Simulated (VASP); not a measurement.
YTe, 2 atoms in the cell. It takes space group Fm-3m (No. 225, cubic). The conventional cell has a = 6.168 Å, b = 6.168 Å, c = 6.168 Å, α = 90.00°, β = 90.00°, γ = 90.00°. Y (site symmetry m-3m) has 6 Te at 3.08 Å as nearest neighbours. Te (site symmetry m-3m) has 6 Y at 3.08 Å as nearest neighbours. 

| Item | Value |
| --- | --- |
| Program | VASP 6.6.1 |
| Task | single point |
| Functional | PBE |
| Potentials or basis | VASP PAW PBE potentials, release 64 (Y_sv, Te) |
| Cutoff | 520 eV |
| k mesh | 12 × 12 × 12 |
| Occupations | gaussian, width 0.1 eV |
| Spin | no spin polarisation |
| Dipole correction | no |
| Further INCAR settings | ALGO = Normal; EDIFF = 1e-06; NBANDS = 16 |

Potentials or basis: VASP PAW PBE potentials, release 64 (Y_sv, Te).

The run is started by

```bash
$ cat potpaw_PBE.64/Y_sv/POTCAR potpaw_PBE.64/Te/POTCAR > POTCAR
$ mpirun -np 1 vasp_std > vasp.out
```

Hardware: 1 thread of Intel(R) Xeon(R) 6975P-C (Granite Rapids), with other jobs on the host.

Estimate the wall time of this run.

It took 23 s on 1 thread of Intel(R) Xeon(R) 6975P-C (Granite Rapids) (shared host), peak memory 0.23 GiB. Counts: scf iterations 13, k points 72.
